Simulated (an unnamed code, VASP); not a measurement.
## LiPS3 in two plane-wave programs

One calculation is typed for both programs; each brings its own data sets. How far apart do they land? The cell is taken from a series of runs on this material, whose earlier steps may have relaxed, scaled, displaced or heated it; both programs get it as it stands.

Main program and level: unnamed code; plane waves, with VASP 6.6.1 beside it; HSE06.

### Step 1. Starting point

The structure is monoclinic, space group C2/m (No. 12). The conventional cell has a = 10.671 Å, b = 6.727 Å, c = 6.438 Å, α = 90.00°, β = 124.47°, γ = 90.00°. Li has 4 S at 2.47 to 2.55 Å nearest. Nearest to P lie 4 S at 1.99 to 2.14 Å. S has 2 P at 2.14 Å nearest. S has 1 P at 2.02 Å and 2 Li at 2.55 Å nearest. Nearest to S lie 1 P at 1.99 Å and 2 Li at 2.47 Å. Farther neighbours and most contacts between anions are not listed.

Structure file:

```xyz
10
Lattice="5.3355 -3.3634 0.0000 5.3355 3.3634 0.0000 -3.6440 0.0000 5.3074" Properties=species:S:1:pos:R:3 pbc="T T T"
Li    5.3355   -1.7729    0.0000
Li    5.3355    1.7729    0.0000
P    -0.4435    0.0000    3.0887
P     7.4705    0.0000    2.2188
S     3.5135    1.7872    2.6537
S     3.5135   -1.7872    2.6537
S     1.0254    0.0000    1.7077
S     6.0016    0.0000    3.5998
S    -0.0054    0.0000    5.0262
S     7.0325    0.0000    0.2812
```

### Step 2. VASP: single point, HSE06

A single point takes one fixed geometry, so differences don't come from the geometry; what else differs is listed under the comparison.

Lines of VASP's logs that name or quote its potential files are left out.

The run reads the wave functions of an earlier VASP run, which isn't shown here.

Input file INCAR:

```
SYSTEM = LiPS3
PREC = Accurate
ENCUT = 650
EDIFF = 1E-06
NELM = 100
ISMEAR = 0
SIGMA = 0.01
LREAL = .FALSE.
ALGO = Normal
LHFCALC = .TRUE.
AEXX = 0.25
GGA = PE
HFSCREEN = 0.208
LASPH = .TRUE.
NBANDS = 36
PRECFOCK = Fast
LORBIT = 11
LWAVE = .FALSE.
LCHARG = .FALSE.
KPAR = 2
NCORE = 4
ISIF = 2
```

Input file POSCAR:

```
LiPS3
1.0
    5.3354880000     -3.3633600000      0.0000000000
    5.3354880000      3.3633600000      0.0000000000
   -3.6439579794      0.0000000000      5.3074392707
Li P S
2 2 6
Direct
    0.7635667146      0.2364332854      0.0000000000
    0.2364332854      0.7635667146      0.0000000000
    0.1571695114      0.1571695114      0.5819524683
    0.8428304886      0.8428304886      0.4180475317
    0.2343155818      0.7656844182      0.5000000000
    0.7656844182      0.2343155818      0.5000000000
    0.2059634356      0.2059634356      0.3217522443
    0.7940365644      0.7940365644      0.6782477557
    0.3228781808      0.3228781808      0.9470115130
    0.6771218192      0.6771218192      0.0529884870
```

Input file KPOINTS:

```
Automatic mesh
0
Gamma
2 2 4
0 0 0
```

PAW data sets: Li_sv, P and S (PBE family, release 64).

Command:

```sh
$ mpirun -np 8 vasp_std
```

Numbers of over 12 decimals in the logs are rounded to 6 here.

What it wrote:

```text
[banner, memory and clock lines left out]
running    8 mpi-ranks, on    1 nodes
 distrk:  each k-point on    4 cores,    2 groups
 distr:  one band on    4 cores,    1 groups

 POSCAR found type information on POSCAR LiP S
 POSCAR found :  3 types and      10 ions
 LDA part: xc-table for (Slater+PW92), standard interpolation
 found WAVECAR, reading the header
 POSCAR, INCAR and KPOINTS ok, starting setup
 FFT: planning ... GRIDC
 FFT: planning ... GRID_SOFT
 FFT: planning ... GRID
 reading WAVECAR
 the WAVECAR file was read successfully
 initial charge from wavefunction
 entering main loop
       N       E                     dE             d eps       ncg     rms          rms(c)
DAV:   1    -0.542954340357E+02   -0.54295E+02   -0.10097E+00   704   0.525E+00    0.316E+00
DAV:   2    -0.543065464470E+02   -0.11112E-01   -0.11860E-01   884   0.157E+00    0.240E+00
DAV:   3    -0.543036803339E+02    0.28661E-02   -0.15087E-02   772   0.554E-01    0.144E+00
DAV:   4    -0.543033033158E+02    0.37702E-03   -0.32663E-03   860   0.243E-01    0.779E-01
DAV:   5    -0.543029674546E+02    0.33586E-03   -0.39229E-04   888   0.936E-02    0.439E-01
DAV:   6    -0.543028916136E+02    0.75841E-04   -0.21758E-04   828   0.623E-02    0.242E-01
DAV:   7    -0.543028724019E+02    0.19212E-04   -0.28356E-05   932   0.236E-02    0.142E-01
DAV:   8    -0.543028647321E+02    0.76698E-05   -0.66157E-06   836   0.137E-02    0.806E-02
DAV:   9    -0.543028628820E+02    0.18501E-05   -0.26809E-06   624   0.834E-03    0.443E-02
DAV:  10    -0.543028624772E+02    0.40474E-06   -0.89628E-07   420   0.518E-03
   1 F= -.54302862E+02 E0= -.54302862E+02  d E =-.953817E-51
```

Hardware: 8 MPI ranks of Intel Xeon 6975P-C (Granite Rapids), shared host.

Parts of OUTCAR (step 2):

```text
ion  position               nearest neighbor table
   1  0.764  0.236  0.000-   9 2.47  10 2.47   7 2.55   8 2.55
   2  0.236  0.764  0.000-   9 2.47  10 2.47   7 2.55   8 2.55
   3  0.157  0.157  0.582-   9 1.99   7 2.02   5 2.14   6 2.14   4 2.89
   4  0.843  0.843  0.418-  10 1.99   8 2.02   5 2.14   6 2.14   3 2.89
   5  0.234  0.766  0.500-   3 2.14   4 2.14
   6  0.766  0.234  0.500-   3 2.14   4 2.14
   7  0.206  0.206  0.322-   3 2.02   2 2.55   1 2.55
   8  0.794  0.794  0.678-   4 2.02   2 2.55   1 2.55
   9  0.323  0.323  0.947-   3 1.99   2 2.47   1 2.47
  10  0.677  0.677  0.053-   4 1.99   2 2.47   1 2.47

  LATTYP: Found a base centered monoclinic cell.
 ALAT       =    10.6709760000
 B/A-ratio  =     0.6303753284
 C/A-ratio  =     0.6033151010
 COS(beta)  =    -0.5660111952

 Subroutine GETGRP returns: Found  4 space group operations
 (whereof  4 operations were pure point group operations)

The static configuration has the point symmetry C_2h.

 Found      9 irreducible k-points:

   k-points           NKPTS =      9   k-points in BZ     NKDIM =     16   number of bands    NBANDS=     36

   dimension x,y,z NGX =    54 NGY =   54 NGZ =   54
   dimension x,y,z NGXF=   108 NGYF=  108 NGZF=  108

   ENCUT  =  650.0 eV  47.77 Ry    6.91 a.u.  13.11 13.11 13.38*2*pi/ulx,y,z

   NELECT =      52.0000    total number of electrons

 k-points in reciprocal lattice and weights: Automatic mesh
   0.00000000  0.00000000  0.00000000       0.062
   0.50000000  0.00000000  0.00000000       0.125
   0.50000000  0.50000000  0.00000000       0.062
   0.00000000  0.00000000  0.25000000       0.125
   0.50000000  0.00000000  0.25000000       0.250
   0.50000000  0.50000000  0.25000000       0.125
   0.00000000  0.00000000  0.50000000       0.062
   0.50000000  0.00000000  0.50000000       0.125
   0.50000000  0.50000000  0.50000000       0.062

  exchange ACFDT corr.  =         0.00000000  see jH, gK, PRB 81, 115126

 average (electrostatic) potential at core
       1 -54.8109       2 -54.8109       3 -83.3206       4 -83.3206       5 -84.6289
       6 -84.6289       7 -83.4620       8 -83.4620       9 -83.3210      10 -83.3210

 E-fermi :   3.0401

 k-point     1 :       0.0000    0.0000    0.0000
  band No.  band energies     occupation
    ...
     22       1.4281      2.00000
     23       1.9660      2.00000
     24       2.6568      2.00000
     25       2.6733      2.00000
     26       2.9354      2.00000
     27       6.2209      0.00000
     28       6.6502      0.00000
     29       7.2146      0.00000
     30       7.7717      0.00000
     31       7.8995      0.00000
    ...

 k-point     2 :       0.5000    0.0000    0.0000
  band No.  band energies     occupation
    ...
     22       1.6431      2.00000
     23       1.8311      2.00000
     24       2.0621      2.00000
     25       2.3425      2.00000
     26       2.3890      2.00000
     27       5.9951      0.00000
     28       6.8938      0.00000
     29       7.1810      0.00000
     30       7.7541      0.00000
     31       8.4402      0.00000
    ...

 k-point     3 :       0.5000    0.5000    0.0000
  band No.  band energies     occupation
    ...
     22       1.4600      2.00000
     23       1.5151      2.00000
     24       1.7075      2.00000
     25       2.3992      2.00000
     26       2.6575      2.00000
     27       6.6979      0.00000
     28       7.1003      0.00000
     29       7.3557      0.00000
     30       8.0808      0.00000
     31       8.4617      0.00000
    ...

  Total        1.8703954      1.1980516     -0.2217864      0.0000000      0.0000000      0.5378140
  in kB       15.7319110     10.0768221     -1.8654475      0.0000000      0.0000000      4.5235582
  external PRESSURE =       7.9810952 kB  Pullay stress =       0.0000000 kB

  energy-cutoff  :      650.00
  volume of cell :      190.49
      direct lattice vectors                 reciprocal lattice vectors
     5.335488000 -3.363360000  0.000000000     0.093712140 -0.148660863  0.064340463
     5.335488000  3.363360000  0.000000000     0.093712140  0.148660863  0.064340463
    -3.643957979  0.000000000  5.307439271     0.000000000  0.000000000  0.188414780

 POSITION                                       TOTAL-FORCE (eV/Angst)
 -----------------------------------------------------------------------------------
      5.33549     -1.77294      0.00000         0.000000      0.007922     -0.000000
      5.33549      1.77294      0.00000        -0.000000     -0.007922      0.000000
     -0.44346      0.00000      3.08868        -0.100017     -0.000000      0.032389
      7.47048      0.00000      2.21876         0.100017     -0.000000     -0.032389
      3.51351      1.78718      2.65372        -0.000000      0.880631      0.000000
      3.51351     -1.78718      2.65372         0.000000     -0.880631     -0.000000
      1.02538      0.00000      1.70768        -0.470356     -0.000000      0.247311
      6.00164      0.00000      3.59976         0.470356     -0.000000     -0.247311
     -0.00544      0.00000      5.02621        -0.111561     -0.000000     -0.580102
      7.03246      0.00000      0.28123         0.111561     -0.000000      0.580102
 -----------------------------------------------------------------------------------
    total drift:                               -0.000002     -0.000002      0.000000

  FREE ENERGIE OF THE ION-ELECTRON SYSTEM (eV)
  ---------------------------------------------------
  free  energy   TOTEN  =       -54.3028624772 eV

  energy  without entropy=      -54.3028624772  energy(sigma->0) =      -54.30286248

 total charge
# of ion       s       p       d       tot
------------------------------------------
    1        2.013   0.048   0.000   2.060
    2        2.013   0.048   0.000   2.060
    3        0.978   1.380   0.000   2.357
    4        0.978   1.380   0.000   2.357
    5        1.371   2.338   0.000   3.709
    6        1.371   2.338   0.000   3.709
    7        1.350   2.410   0.000   3.760
    8        1.350   2.410   0.000   3.760
    9        1.346   2.435   0.000   3.781
   10        1.346   2.435   0.000   3.781
--------------------------------------------------
tot         14.114  17.221   0.000  31.335

[... 3 further parts left out ...]
```

The k-mesh is coarse for exact exchange; levels may shift by about 0.1 eV on a finer one.

(Part 1 of 2 ends here.)

[Lines on the potential files, build, host, timing and source positions are cut from VASP's logs without a mark.]

[Logs are printed without paths, hosts, clocks, repeated set-up lines and the standing remarks that a program may print on its own settings, such as how far it seeks lower states.]

[Hosts, paths, dates, database ids (printed as entryN), source tags and the programs' standing remarks are cut or masked in the printed files.]

[VASP runs that did not converge can be left out without a line of their own.]
